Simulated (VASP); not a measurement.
# SbAs (P1) in VASP: single point with PBEsol

Aim: the single point of SbAs with PBEsol.

All numbers are computed with VASP 6.6.1; they aren't measurements. Logs are shortened: lines on timing, memory, paths and dates and some standing lists are left out, and cuts for length are marked.

## Step 1: The cell of the first run

The typed cell holds 2 atoms: a = 4.295 Å, b = 4.295 Å, c = 4.295 Å, α = 55.88°, β = 55.88°, γ = 55.88°.

## Step 2: Single point, PBEsol (atom 2 (As) moved by (-0.300, +0.000) A along [1 1 0] and z)

Input file INCAR:

```
PREC = Accurate
ENCUT = 520
EDIFF = 1E-6
ISMEAR = 0
SIGMA = 0.15
LREAL = F
LASPH = T
NELM = 100
ALGO = Normal
ISIF = 2
LWAVE = F
LCHARG = T
GGA = PS
LELF = T
LVHAR = T
NBANDS = 12
```

Input file KPOINTS:

```
Automatic mesh
0
Gamma
  12 12 12
```

Input file POSCAR:

```
SbAs
1.0
    2.0127488605      1.1620610964      3.6123300000
   -2.0127488605      1.1620610964      3.6123300000
    0.0000000000     -2.3241221929      3.6123300000
Sb As
1 1
Direct
    0.5000000000      0.5000000000      0.5000000000
   -0.0831217764      0.0222724129      0.0608493635
```

Potentials or basis: VASP PAW PBE potentials, release 64 (Sb, As).

Started as:

```console
$ cat potpaw_PBE.64/Sb/POTCAR potpaw_PBE.64/As/POTCAR > POTCAR
$ mpirun -np 1 vasp_std > vasp.out
```

OUTCAR:

```text
PREC = Accurate
   ENCUT = 520
   EDIFF = 1E-6
   ISMEAR = 0
   LREAL = F
   LASPH = T
   NELM = 100
   ISIF = 2
   GGA = PS

 ion  position               nearest neighbor table
   1  0.500  0.500  0.500-   2 2.72   2 2.79   2 2.90   2 3.02   2 3.12   2 3.18
   2  0.917  0.022  0.061-   1 2.72   1 2.79   1 2.90   1 3.02   1 3.12   1 3.18

  LATTYP: Found a trigonal (rhomboedric) cell.
 ALAT       =     4.2954012614
 COS(alpha) =     0.5608613182

  Lattice vectors:

 A1 = (   2.0127488605,   1.1620610964,   3.6123300000)
 A2 = (  -2.0127488605,   1.1620610964,   3.6123300000)
 A3 = (   0.0000000000,  -2.3241221929,   3.6123300000)

Analysis of symmetry for initial positions (statically):
=====================================================================
 Subroutine PRICEL returns:
 Original cell was already a primitive cell.

 Routine SETGRP: Setting up the symmetry group for a
 trigonal (rhombohedral) supercell.

 Subroutine GETGRP returns: Found  1 space group operations
 (whereof  1 operations were pure point group operations)
 out of a pool of 12 trial point group operations.

The static configuration has the point symmetry C_1 .

Analysis of symmetry for dynamics (positions and initial velocities):
=====================================================================
 Subroutine PRICEL returns:
 Original cell was already a primitive cell.

 Routine SETGRP: Setting up the symmetry group for a
 trigonal (rhombohedral) supercell.

 Subroutine GETGRP returns: Found  1 space group operations
 (whereof  1 operations were pure point group operations)
 out of a pool of 12 trial point group operations.

The dynamic configuration has the point symmetry C_1 .

 Subroutine INISYM returns: Found  1 space group operations
 (whereof  1 operations are pure point group operations),
 and found     1 'primitive' translations

----------------------------------------------------------------------------------------

                                     Primitive cell

  volume of cell :      50.6941

  direct lattice vectors                    reciprocal lattice vectors
     2.012748860  1.162061096  3.612330000     0.248416486  0.143423325  0.092276545
    -2.012748860  1.162061096  3.612330000    -0.248416486  0.143423325  0.092276545
     0.000000000 -2.324122193  3.612330000     0.000000000 -0.286846651  0.092276545

  length of vectors
     4.295401261  4.295401261  4.295401261     0.301323683  0.301323683  0.301323683

  position of ions in fractional coordinates (direct lattice)
     0.500000000  0.500000000  0.500000000
     0.916878224  0.022272413  0.060849363

  ion indices of the primitive-cell ions
   primitive index   ion index
                 1           1
                 2           2

----------------------------------------------------------------------------------------

 KPOINTS: Automatic mesh

Automatic generation of k-mesh.
 Grid dimensions read from file:
 generate k-points for:   12   12   12

 Generating k-lattice:

  Cartesian coordinates                     Fractional coordinates (reciprocal lattice)
     0.020701374  0.011951944  0.007689712     0.083333333  0.000000000  0.000000000
    -0.020701374  0.011951944  0.007689712     0.000000000  0.083333333  0.000000000
     0.000000000 -0.023903888  0.007689712     0.000000000  0.000000000  0.083333333

  Length of vectors
     0.025110307  0.025110307  0.025110307

  Shift w.r.t. Gamma in fractional coordinates (k-lattice)
     0.000000000  0.000000000  0.000000000

 Subroutine IBZKPT returns following result:
 ===========================================

 Found    868 irreducible k-points:

 Following reciprocal coordinates:
            Coordinates               Weight
  0.000000  0.000000  0.000000      1.000000
  0.083333 -0.000000  0.000000      2.000000
 -0.000000  0.083333  0.000000      2.000000
  0.000000  0.000000  0.083333      2.000000
  0.166667  0.000000  0.000000      2.000000
  0.000000  0.166667  0.000000      2.000000
[... 16 lines left out ...]
  0.166667  0.083333 -0.000000      2.000000
 -0.166667 -0.000000 -0.083333      2.000000
 [... further k-points ...]
   k-points           NKPTS =    868   k-points in BZ     NKDIM =    868   number of bands    NBANDS=     12
   number of dos      NEDOS =    301   number of ions     NIONS =      2
   total plane-waves  NPLWV =  32768
   dimension x,y,z NGX =    32 NGY =   32 NGZ =   32
   dimension x,y,z NGXF=    64 NGYF=   64 NGZF=   64
   ions per type =               1   1
   NGX,Y,Z   is equivalent  to a cutoff of  12.39, 12.39, 12.39 a.u.
   NGXF,Y,Z  is equivalent  to a cutoff of  24.77, 24.77, 24.77 a.u.
 SYSTEM =  unknown system
   PREC   = accura    normal or accurate (medium, high low for compatibility)
   ISTART =      0    job   : 0-new  1-cont  2-samecut
   ICHARG =      2    charge: 1-file 2-atom 10-const
   ISPIN  =      1    spin polarized calculation?
   LNONCOLLINEAR =      F non collinear calculations
   LSORBIT =      F    spin-orbit coupling
   LASPH  =      T    aspherical Exc in radial PAW
   ENCUT  =  520.0 eV  38.22 Ry    6.18 a.u.   7.99  7.99  7.99*2*pi/ulx,y,z
   NELM   =    100;   NELMIN=  2; NELMDL= -5     # of ELM steps
   EDIFF  = 0.1E-05   stopping-criterion for ELM
   LREAL  =      F    real-space projection
[... 7 lines left out ...]
   TEBEG  =    0.0;   TEEND  =   0.0 temperature during run
   PSTRESS=    0.0 pullay stress
   NELECT =      10.0000    total number of electrons
   NUPDOWN=      -1.0000    fix difference up-down
   EMIN   =  10.00;   EMAX   =-10.00  energy-range for DOS
   EFERMI =   0.00;   METHOD = LEGACY
   ISMEAR =     0;   SIGMA  =   0.15  broadening in eV -4-tet -1-fermi 0-gaus
   EFERMI_NEDOS =   21; number of points for ismear=-14 and -15
   IALGO  =     38    algorithm
   IMIX   =      4    mixing-type and parameters
     AMIX     =   0.40;   BMIX     =  1.00
     AMIX_MAG =   1.60;   BMIX_MAG =  1.00
  volume/ion in A,a.u.               =      25.35       171.05
  Fermi-wavevector in a.u.,A,eV,Ry     =   0.952992  1.800893 12.356717  0.908193
  Thomas-Fermi vector in A             =   2.081606
   LORBIT       =      0    0 simple, 1 ext, 2 COOP (PROOUT), +10 PAW based schemes
   GGA     = PS    functional components
   LHFCALC =     F    Hartree Fock is set to
   AEXX    =    0.0000 exact exchange contribution
   IVDW    =     0    specifies the selected vdW correction
   LEPSILON=     F    determine dielectric tensor
   LRPA    =     F    only Hartree local field effects (RPA)
 non-spin polarized calculation
 Gauss-broadening in eV      SIGMA  =   0.15
  energy-cutoff  :      520.00
  volume of cell :       50.69
 maximum number of plane-waves:      1394
   NGX = 15   NGY = 15   NGZ = 15

 number of electron      10.0000001 magnetization

 Free energy of the ion-electron system (eV)
  ---------------------------------------------------
  ext. energy  EPLUGINS =         0.00000000
  ---------------------------------------------------
  free energy    TOTEN  =        -9.58968741 eV

  energy without entropy =       -9.58294669  energy(sigma->0) =       -9.58631705

 E-fermi :   6.2042     XC(G=0):  -9.9838

 val. band max:        6.1960756376   @ k =  -0.0833  -0.4167   0.1667
 cond. band min:       6.2044404736   @ k =  -0.0833   0.3333  -0.0000
 fundamental gap:      0.0083648360
 Fermi energy:         6.2041541505

 k-point     1 :       0.0000    0.0000    0.0000
  band No.  band energies     occupation
      1      -7.2022      2.00000
      2       1.1700      2.00000
      3       3.6586      2.00000
      4       4.9981      2.00000
      5       5.0945      2.00000
      6       9.1817      0.00000
      7       9.4014      0.00000
      8      10.2579      0.00000
      9      11.1859      0.00000
     10      12.4468      0.00000
     11      12.6574      0.00000
     12      14.0151      0.00000

 k-point     2 :       0.0833   -0.0000    0.0000
  band No.  band energies     occupation
      1      -7.1221      2.00000
      2       0.8834      2.00000
      3       3.7114      2.00000
      4       4.9923      2.00000
      5       5.1218      2.00000
      6       8.9842      0.00000
      7       9.1373      0.00000
      8       9.8531      0.00000
      9      11.3236      0.00000
     10      12.2190      0.00000
     11      12.5262      0.00000
     12      14.5921      0.00000

 k-point     3 :      -0.0000    0.0833    0.0000
  band No.  band energies     occupation
      1      -7.1188      2.00000
      2       0.8408      2.00000
      3       3.7656      2.00000
      4       5.0214      2.00000
      5       5.0783      2.00000
      6       8.9632      0.00000
      7       9.1641      0.00000
      8       9.9389      0.00000
      9      11.3489      0.00000
     10      12.0163      0.00000
     11      12.6000      0.00000
     12      14.4938      0.00000
[... 286 lines left out ...]
 k-point    23 :       0.1667    0.0833   -0.0000
  band No.  band energies     occupation
      1      -6.9157      2.00000
      2       0.2314      2.00000
      3       3.6400      2.00000
      4       4.6536      2.00000
      5       5.8018      1.99985
      6       7.6450      0.00000
      7       9.1848      0.00000
      8       9.7285      0.00000
      9      11.3576      0.00000
     10      12.3599      0.00000
     11      13.1050      0.00000
     12      14.8502      0.00000

 k-point    24 :      -0.1667   -0.0000   -0.0833
  band No.  band energies     occupation
      1      -6.9158      2.00000
      2       0.2446      2.00000
      3       3.5792      2.00000
      4       4.6616      2.00000
      5       5.8866      1.99725
      6       7.5689      0.00000
      7       9.0365      0.00000
      8       9.9246      0.00000
      9      11.5615      0.00000
     10      12.2200      0.00000
     11      12.9805      0.00000
     12      14.8886      0.00000

 [... further k-points ...]

------------------------ aborting loop because EDIFF is reached ----------------------------------------

  FORCE on cell =-STRESS in cart. coord.  units (eV):
  Direction    XX          YY          ZZ          XY          YZ          ZX
  --------------------------------------------------------------------------------------
  -------------------------------------------------------------------------------------
  Total       -0.0544474     -0.0160850     -1.8848431      0.6020198      0.0235433     -0.1891971
  in kB       -1.7208004     -0.5083644    -59.5701313     19.0267305      0.7440820     -5.9795414
  external PRESSURE =     -20.5997654 kB  Pullay stress =       0.0000000 kB

 VOLUME and BASIS-vectors are now :
 -----------------------------------------------------------------------------
  energy-cutoff  :      520.00
  volume of cell :       50.69
      direct lattice vectors                 reciprocal lattice vectors
     2.012748860  1.162061096  3.612330000     0.248416486  0.143423325  0.092276545
    -2.012748860  1.162061096  3.612330000    -0.248416486  0.143423325  0.092276545
     0.000000000 -2.324122193  3.612330000     0.000000000 -0.286846651  0.092276545

 POSITION                                       TOTAL-FORCE (eV/Angst)
 -----------------------------------------------------------------------------------
      0.00000     -0.00000      5.41850        -0.087601     -0.058954      0.065627
      1.80062      0.94993      3.61233         0.087601      0.058954     -0.065627
 -----------------------------------------------------------------------------------
    total drift:                                0.000069      0.000100      0.000010

  FREE ENERGIE OF THE ION-ELECTRON SYSTEM (eV)
  ---------------------------------------------------
  free  energy   TOTEN  =        -9.5896874055 eV

  energy  without entropy=       -9.5829466872  energy(sigma->0) =       -9.58631705
```

It took 11 min on 1 thread of Oxide Virtual Turin-like, shared host; peak memory 0.63 GiB.

What came out:

| Property | Result |
| --- | --- |
| Free energy | -9.5897 eV |
| Pressure | -2.1 GPa |
| Largest force | 0.124 eV/Å |
| Band gap on the k mesh | zero (bands 5 and 6 overlap by 1.10 eV) |

Forces in eV/Å, atoms in the order of the input:
```
Sb  -0.088 -0.059  0.066
As   0.088  0.059 -0.066
```

Stress tensor (GPa, compression positive):
```
-0.17  1.90 -0.60
 1.90 -0.05  0.07
-0.60  0.07 -5.96
```

Caveat: the cell differs from its parent crystal (atom 2 (As) moved by (-0.300, +0.000) A along [1 1 0] and z); the stress differs along the axes, from -6 to -0 GPa; the PAW data sets were made with another functional, which shifts forces and pressure a little; spin-orbit coupling is left out, which moves the levels of the heavy elements.
